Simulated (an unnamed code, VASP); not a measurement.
**CrCl3 in two plane-wave programs**

Wanted: the spread between two codes on one cell, functional and k mesh. The cell is taken from a series of VASP runs on this material, whose earlier steps may have relaxed, scaled or displaced it; both programs get it as it stands.

Method: plane waves, with VASP 6.6.1 beside it; single point at PBE, DFT+U, in the unnamed code.

In doubt: warnings of the run leave room for a lower electronic state, so energies may not be the lowest and differences between runs may mislead.

### Step 1. The starting structure

Symmetry: R-3, No. 148, trigonal system. Conventional cell: a = 5.996 Å, b = 5.996 Å, c = 17.885 Å, α = 90.00°, β = 90.00°, γ = 120.00°. Cr has 6 Cl at 2.35 Å nearest. Nearest to Cl lie 2 Cr at 2.35 Å. Cl has 2 Cr at 2.35 Å nearest. Cl has 2 Cr at 2.35 Å nearest. Farther neighbours and most contacts between anions are not listed.

### Step 2. The unnamed code: single point, PBE, DFT+U

The unnamed code runs on its default PAW (the set named soft_2) files.

With cell and atoms fixed, the geometry can't cause a difference; cores, projectors, grids and the points listed under the comparison can.

input.yaml reads:

```yaml
crystal:
  lattice:
    - [2.9980550308, 1.7309278791, 5.9617363935]
    - [-5.9961100616, 3.4618557582, 11.923472787]
    - [-2.9980550308, -1.7309278791, 11.923472787]
  atoms:
    - { symbol: Cr, position: [0.33346941, 0.0, 0.33346941], spin: 3.0 }
    - { symbol: Cr, position: [0.33346941, 0.5, 0.33346941], spin: -3.0 }
    - { symbol: Cr, position: [0.66653059, 0.0, 0.66653059], spin: -3.0 }
    - { symbol: Cr, position: [0.66653059, 0.5, 0.66653059], spin: 3.0 }
    - { symbol: Cl, position: [0.7189922, 0.82186062, 0.43065408] }
    - { symbol: Cl, position: [0.7189922, 0.32186062, 0.43065408] }
    - { symbol: Cl, position: [0.92562468, 0.14416906, 0.2810078] }
    - { symbol: Cl, position: [0.92562468, 0.64416906, 0.2810078] }
    - { symbol: Cl, position: [0.07437532, 0.85583094, 0.7189922] }
    - { symbol: Cl, position: [0.07437532, 0.35583094, 0.7189922] }
    - { symbol: Cl, position: [0.56934592, 0.67769156, 0.92562468] }
    - { symbol: Cl, position: [0.56934592, 0.17769156, 0.92562468] }
    - { symbol: Cl, position: [0.2810078, 0.17813938, 0.56934592] }
    - { symbol: Cl, position: [0.2810078, 0.67813938, 0.56934592] }
    - { symbol: Cl, position: [0.43065408, 0.32230844, 0.07437532] }
    - { symbol: Cl, position: [0.43065408, 0.82230844, 0.07437532] }
hamiltonian:
  xc: pbe
  pseudopotentials: { kind: paw }
  hubbard: { sites: [{ species: Cr, l: d, u_eff: 3.5 }] }
magnetization:
  spin_polarized: true
kpoints:
  mp_grid: { grid: [6, 3, 6] }
scf:
  occupations: { method: fermi_dirac, width: 0.1 }
  n_extra_bands: 16
output:
  forces: true
  stress: true
  eigenvalues: true
```

Command:

```bash
$ dft run input.yaml --threads 4 --pin off --max-ram 9216MiB --backend cpu --events-out ev --progress --plain --runs-dir out
```

Numbers of over 12 decimals in the logs are rounded to 6 here.

The log of the run:

```text
Cr: projections on atomic orbitals take those of the free atom [Ne] 3s2 3p6 3d5 4s1, of charge +0.00 (hamiltonian.pseudopotentials.projection_atoms); the dataset's partial waves leave at most 7.0e-7 of an orbital's norm unspanned inside its sphere
Cl: projections on atomic orbitals take those of the free atom [Ne] 3s2 3p5, of charge +0.00 (hamiltonian.pseudopotentials.projection_atoms); the dataset's partial waves leave at most 2.1e-7 of an orbital's norm unspanned inside its sphere
scf.n_extra_bands = 16 over 70 filled bands (N_el = 140.0): the run solves 86 bands
Engine: dft, aarch64-unknown-linux-gnu
Pseudopotentials: kind: paw
Pseudopotential: Cr, paw, valence charge 14, recommended cutoff 420 eV (normal), Cr.paw
Pseudopotential: Cl, paw, valence charge 7, recommended cutoff 420 eV (normal), Cl.paw
Functional definition: PBE
  parameter kappa = 0.804
  parameter beta = 0.066725
  exchange = pbe_x(kappa = kappa, mu = beta*pi^2/3)
  correlation = pbe_c(beta = beta)
Crystal: 16 atoms, lattice volume = 371.255 Å³
Basis set: ecut = 420 eV, 7217 PW (Γ), exchange–correlation on 96×192×180 points (8 copies of the dense FFT grid, shifted against one another)
Bands: 86, of which v1, the nominal top of the filled ones, is band 70 counted from 1 (69 counted from 0)
Symmetry: 2 space group operations
Space group: P-1 (ITA 2), of the structure as read, at distance tolerance 7.2e-5 Å
Magnetic group: BNS 2.7 (UNI 7), of the structure as read, at distance tolerance 7.2e-5 Å
k-points: 56 of 108
Non-local potential: Cr, projectors of the file, l = 0: 3, l = 1: 2, l = 2: 3, l = 3: 1
Non-local potential: Cl, projectors of the file, l = 0: 2, l = 1: 2, l = 2: 2
PAW form: soft (Blöchl's): semilocal exchange-correlation on the pseudo side does not see the compensation charge
PAW one-centre angular grid: Cr, 590 points (default); XC on 64 Gauss nodes
PAW one-centre angular grid: Cl, 110 points (default); XC on 64 Gauss nodes
Initial density: superposition of atomic densities (chi_scale 0.1, normalization cell, long waves kept (reshape's long-wave potential 0.17 eV rms))
Starting moments: Σ|m| = 12 μB on 4 of 16 sites
Starting magnetic order: antiferromagnet; a translation exchanges its spin sublattices: spin-degenerate at every k-point
Initial wavefunctions: pseudopotential atomic-orbital guess
Functional: x = pbe(κ = 0.804, μ = 0.219515), c = pbe(β = 0.066725)
SCF iter   1: F=—  HF=-26479.990152 eV  |F-HF|=—  |Δ(HF+E_count)|=         —  Δρ=5.67e-2 (↑5.67e-2 ↓5.67e-2)  dr2=7.80e1  dr2_m=1.27e0  M=0.000 μB ∫|m|=15.753 μB  β_m=1.00  ethr=3.10e-3  ⟨swp⟩=6.9  Hψ=18897  notcnv=0
preconditioner: auto → Resta (q_TF=auto, 2.319 Å⁻¹)  ε∞=8.0  [insulator: Δε(μ)=0.730 eV  Ē_g=7.563 eV  σ=0.100 eV  W_gap=0.95  n_scr=74 (ndim 8)  ℏωp=20.0 eV  f_vac=0.070  D(μ)=0.94/eV (n_scr^D=0)  ε∞_Penn≈8.0]
spin=Collinear: Resta preconditioning applied to the charge; magnetization (m = ρ↑ − ρ↓) channel mixes plain (no charge-response kernel on spin).
SCF iter   2: F=—  HF=-26473.218858 eV  |F-HF|=—  |Δ(HF+E_count)|=    6.77e0  Δρ=2.04e-2 (↑2.04e-2 ↓2.04e-2)  dr2=5.14e0  dr2_m=2.99e-1  M=0.000 μB ∫|m|=15.133 μB  β_m=1.00  ethr=3.10e-3  ⟨swp⟩=3.0  Hψ=10930  notcnv=0  defer=112
SCF iter   3: F=—  HF=-26474.108729 eV  |F-HF|=—  |Δ(HF+E_count)|=   8.90e-1  Δρ=1.17e-2 (↑1.17e-2 ↓1.17e-2)  dr2=2.53e0  dr2_m=1.01e-2  M=0.000 μB ∫|m|=15.204 μB  β_m=1.00  ethr=3.10e-3  ⟨swp⟩=3.0  Hψ=9789  notcnv=0  defer=332
SCF iter   4: F=—  HF=-26474.449060 eV  |F-HF|=—  |Δ(HF+E_count)|=   3.40e-1  Δρ=7.32e-3 (↑7.32e-3 ↓7.32e-3)  dr2=7.37e-1  dr2_m=4.41e-2  M=0.000 μB ∫|m|=15.401 μB  β_m=1.00  ethr=1.81e-3  ⟨swp⟩=3.0  Hψ=9091  notcnv=0  defer=336
SCF iter   5: F=—  HF=-26474.713865 eV  |F-HF|=—  |Δ(HF+E_count)|=   2.65e-1  Δρ=8.17e-3 (↑8.17e-3 ↓8.17e-3)  dr2=8.68e-1  dr2_m=7.06e-2  M=0.000 μB ∫|m|=14.778 μB  β_m=0.30  ethr=5.27e-4  ⟨swp⟩=3.0  Hψ=10821  notcnv=0  defer=350
SCF iter   6: F=—  HF=-26474.875469 eV  |F-HF|=—  |Δ(HF+E_count)|=   1.62e-1  Δρ=3.93e-3 (↑3.93e-3 ↓3.93e-3)  dr2=1.46e-1  dr2_m=2.55e-2  M=0.000 μB ∫|m|=14.735 μB  β_m=1.00  ethr=5.27e-4  ⟨swp⟩=3.0  Hψ=6684  notcnv=0  defer=350
SCF iter   7: F=—  HF=-26475.000856 eV  |F-HF|=—  |Δ(HF+E_count)|=   1.25e-1  Δρ=1.01e-3 (↑1.01e-3 ↓1.01e-3)  dr2=8.06e-3  dr2_m=1.08e-3  M=0.000 μB ∫|m|=14.662 μB  β_m=1.00  ethr=1.04e-4  ⟨swp⟩=3.0  Hψ=9028  notcnv=0  defer=350
SCF iter   8: F=—  HF=-26475.068725 eV  |F-HF|=—  |Δ(HF+E_count)|=   6.79e-2  Δρ=6.44e-4 (↑6.44e-4 ↓6.44e-4)  dr2=3.87e-3  dr2_m=4.63e-4  M=0.000 μB ∫|m|=14.553 μB  β_m=0.30  ethr=5.76e-6  ⟨swp⟩=2.5  Hψ=9315  notcnv=0  defer=329
SCF iter   9: F=—  HF=-26475.107102 eV  |F-HF|=—  |Δ(HF+E_count)|=   3.84e-2  Δρ=1.10e-3 (↑1.10e-3 ↓1.10e-3)  dr2=7.23e-3  dr2_m=2.94e-3  M=0.000 μB ∫|m|=14.442 μB  β_m=0.30  ethr=2.77e-6  ⟨swp⟩=2.4  Hψ=8931  notcnv=0  defer=317
SCF iter  10: F=—  HF=-26475.130362 eV  |F-HF|=—  |Δ(HF+E_count)|=   2.33e-2  Δρ=9.27e-4 (↑9.27e-4 ↓9.27e-4)  dr2=1.84e-3  dr2_m=2.63e-3  M=0.000 μB ∫|m|=14.382 μB  β_m=0.30  ethr=2.77e-6  ⟨swp⟩=2.3  Hψ=8489  notcnv=0  defer=300
[...]
SCF iter  13: F=—  HF=-26475.158697 eV  |F-HF|=—  |Δ(HF+E_count)|=   5.28e-3  Δρ=7.00e-4 (↑7.00e-4 ↓7.00e-4)  dr2=2.45e-4  dr2_m=1.61e-3  M=0.000 μB ∫|m|=14.240 μB  β_m=0.30  ethr=1.11e-6  ⟨swp⟩=2.1  Hψ=8017  notcnv=0  defer=294
SCF iter  14: F=—  HF=-26475.162129 eV  |F-HF|=—  |Δ(HF+E_count)|=   3.43e-3  Δρ=7.19e-4 (↑7.19e-4 ↓7.19e-4)  dr2=2.88e-4  dr2_m=1.72e-3  M=0.000 μB ∫|m|=14.197 μB  β_m=0.30  ethr=1.75e-7  ⟨swp⟩=2.1  Hψ=6946  notcnv=0  defer=288
SCF iter  15: F=—  HF=-26475.164462 eV  |F-HF|=—  |Δ(HF+E_count)|=   2.33e-3  Δρ=6.18e-4 (↑6.18e-4 ↓6.18e-4)  dr2=3.41e-5  dr2_m=1.30e-3  M=0.000 μB ∫|m|=14.169 μB  β_m=0.30  ethr=1.75e-7  ⟨swp⟩=2.0  Hψ=6989  notcnv=0  defer=285
Mixer restart at iter 15: flushing history
spin-set hold released at iteration 15 (site moments' squared step at or under half its running peak, from the soft ceiling on): the magnetisation degrees of freedom join the quasi-Newton model from the next iteration; the mixer history was flushed
SCF iter  16: F=—  HF=-26475.166049 eV  |F-HF|=—  |Δ(HF+E_count)|=   1.59e-3  Δρ=5.65e-4 (↑5.65e-4 ↓5.65e-4)  dr2=1.06e-4  dr2_m=1.07e-3  M=0.000 μB ∫|m|=14.141 μB  β_m=0.39  ethr=2.43e-8  ⟨swp⟩=2.2  Hψ=8674  notcnv=0  defer=285
SCF iter  17: F=—  HF=-26475.169074 eV  |F-HF|=—  |Δ(HF+E_count)|=   3.02e-3  Δρ=2.55e-4 (↑2.55e-4 ↓2.55e-4)  dr2=2.06e-4  dr2_m=1.68e-4  M=0.000 μB ∫|m|=14.060 μB  β_m=0.50  ethr=2.43e-8  ⟨swp⟩=3.0  Hψ=10858  notcnv=0  defer=281
SCF iter  18: F=—  HF=-26475.169532 eV  |F-HF|=—  |Δ(HF+E_count)|=   4.58e-4  Δρ=8.82e-5 (↑8.82e-5 ↓8.82e-5)  dr2=7.01e-6  dr2_m=2.48e-5  M=0.000 μB ∫|m|=14.003 μB  β_m=0.72  ethr=2.43e-8  ⟨swp⟩=2.2  Hψ=8830  notcnv=0  defer=279
SCF iter  19: F=—  HF=-26475.169567 eV  |F-HF|=—  |Δ(HF+E_count)|=   3.54e-5  Δρ=1.84e-5 (↑1.84e-5 ↓1.84e-5)  dr2=5.71e-6  dr2_m=1.34e-7  M=0.000 μB ∫|m|=13.997 μB  β_m=0.85  ethr=5.01e-9  ⟨swp⟩=2.0  Hψ=8505  notcnv=0  defer=279
SCF iter  20: F=—  HF=-26475.169568 eV  |F-HF|=—  |Δ(HF+E_count)|=   4.69e-7  Δρ=4.61e-6 (↑4.61e-6 ↓4.61e-6)  dr2=3.27e-7  dr2_m=1.29e-8  M=0.000 μB ∫|m|=13.997 μB  β_m=0.84  ethr=4.08e-9  ⟨swp⟩=2.1  Hψ=6916  notcnv=0  defer=279
SCF iter  21: F=-26475.169568 eV  HF=-26475.169568 eV  |F-HF|=1.48e-9  |Δ(HF+E_count)|=   3.15e-8  Δρ=9.40e-7 (↑9.40e-7 ↓9.40e-7)  dr2=1.15e-8  dr2_m=7.95e-10  M=0.000 μB ∫|m|=13.997 μB  ethr=7.14e-11  ⟨swp⟩=12.4  Hψ=21061  notcnv=0
SCF 1 converged in 21 iterations: F = -26475.169568 eV  dr2 = 1.15e-8
  greatest PAW one-centre occupation: 1.000 electrons in one spin orbital (limit 2), on the Cr atom at site 3 (counted from 0), in its partial waves of l = 0
WARN: an SCF from ferromagnetic starting moments (3.03, 3.03, 3.03, 3.03, 0.00, 0.00, 0.00, 0.00, 0.00, 0.00, 0.00, 0.00, 0.00, 0.00, 0.00, 0.00 Bohr magnetons, atom by atom) was not made, by what the run has read of turns of its moments that order reads lower: the deck asks for what bars it, or types moments that do (magnetization.spin_polarized, in the input reference, names some of the keys), or the run goes by sc [...]
SCF converged after 21 iterations
Magnetization: 0.0000 μB (70.0000 up, 70.0000 down)
Absolute magnetization: 13.9869 μB (∫|ρ↑−ρ↓|, with the PAW one-centre terms)
Spin contamination: 6.2982 ħ² per cell (⟨S²⟩ above its minimum at these occupations)
Per-site moments (μB) at R_I (Å): [(2.799094, 0.969680), (-2.799094, 0.969680), (-2.799094, 0.969680), (2.799094, 0.969680), (-0.057356, 0.969680), (0.057356, 0.969680), (-0.000467627, 0.969680), (0.000467627, 0.969680), (0.000467627, 0.969680), (-0.000467627, 0.969680), (0.057930, 0.969680), (-0.057930, 0.969680), (0.057356, 0.969680), (-0.057356, 0.969680), (-0.057930, 0.969680), (0.057930, 0.969680)]
Free energy (F): -26475.169568 eV
Harris-Foulkes:  -26475.169568 eV  (|F-HF|=1.48e-9)
Internal energy: -26475.169546 eV  (E = F + TS)
E sigma→0 (E₀):  -26475.169557 eV
Entropy (-TS):   -0.000021 eV (-0.001 meV/atom)
Fermi energy:    4.119583 eV
--- Per-component energies (eV) ---
  E_band       = -1665.027086
  E_kinetic    = 3289.951970
  E_local      = -14080.753661  (includes V_loc(G=0)·N_el)
  E_nonlocal   = 664.975374
  E_hartree    = 5781.410419
  E_xc         = -1837.100515
  E_vxc        = -2167.030586  (∫ρ·V_xc dr)
  E_hubbard    = 7.585771  (on-site DFT+U / exact-exchange correction)
  E_vhub       = -16.286401  (the Hubbard potential's part of the band-sum identity)
  E_paw        = -12694.105932  (= ΣΔE_a)
  E_vpaw       = -918.717597  (= ΣTr[D̂ρ^β])
  E_aug_tail   = 0.002600  (compensation charges beyond the density's cutoff)
  E_ewald      = -7607.135573
  E_smearing   = -0.000021  (= −TS)
  E_closure    = -0.000000  (closes the sum)
  Σ components = -26475.169568   (vs F -26475.169568, Δ=0.00e0)
--- Forces (eV/Å), atoms counted from 1 ---
  atom   1  Cr    -0.00804042    -0.00347110    -0.01247107
  atom   2  Cr    -0.00804042    -0.00347110    -0.01247107
  atom   3  Cr     0.00804042     0.00347110     0.01247107
  atom   4  Cr     0.00804042     0.00347110     0.01247107
  atom   5  Cl     0.05899164     0.11068266     0.19447050
  atom   6  Cl     0.05899164     0.11068266     0.19447050
  atom   7  Cl    -0.07041826     0.13518559    -0.22510033
  atom   8  Cl    -0.07041826     0.13518559    -0.22510033
  atom   9  Cl     0.07041826    -0.13518559     0.22510033
  atom  10  Cl     0.07041826    -0.13518559     0.22510033
  atom  11  Cl     0.12492003    -0.01637500    -0.19330588
  atom  12  Cl     0.12492003    -0.01637500    -0.19330588
  atom  13  Cl    -0.05899164    -0.11068266    -0.19447050
  atom  14  Cl    -0.05899164    -0.11068266    -0.19447050
  atom  15  Cl    -0.12492003     0.01637500     0.19330588
  atom  16  Cl    -0.12492003     0.01637500     0.19330588
  max |Σ_I F_I| component: 5.55e-17 eV/Å
--- Stress (GPa, compression-positive) ---
        2.709275      -0.053164       0.011850
       -0.053163       2.769891      -0.020349
        0.011846      -0.020346       2.443038
  P = ⅓ Tr σ = 2.6407 GPa (26.407 kbar)
--- Band table (eV; the first three rows and the last of 112) ---
  k-point 0 ↑: bands = [... 66 lower, 2.5670, 2.7222, 2.7505, 2.7758, 5.4779, 5.5224, 5.5608, 5.6252, ... 12 higher]
  k-point 1 ↑: bands = [... 66 lower, 2.5761, 2.6745, 2.7357, 2.7828, 5.4575, 5.5146, 5.5951, 5.6230, ... 12 higher]
  k-point 2 ↑: bands = [... 66 lower, 2.5681, 2.6714, 2.7314, 2.7974, 5.4481, 5.5177, 5.5829, 5.6086, ... 12 higher]
  k-point 55 ↓: bands = [... 66 lower, 2.5481, 2.5855, 2.7844, 2.8184, 5.4335, 5.4796, 5.5436, 5.6134, ... 12 higher]
Occupation matrices written to <dir>
```

Wall time 2 min (4 threads of Arm Neoverse V1, shared host); peak memory 3.6 GiB; 7.5 min of CPU time.

The run ends at a pressure of 2.64 GPa, with forces up to 0.27 eV/Å.

(Continued in part 2 of 2.)

[Lines on the potential files, build, host, timing and source positions are cut from VASP's logs without a mark.]

[Logs are printed without paths, hosts, clocks, repeated set-up lines and the standing remarks that a program may print on its own settings, such as how far it seeks lower states.]

[Hosts, paths, dates, database ids (printed as entryN), source tags and the programs' standing remarks are cut or masked in the printed files.]
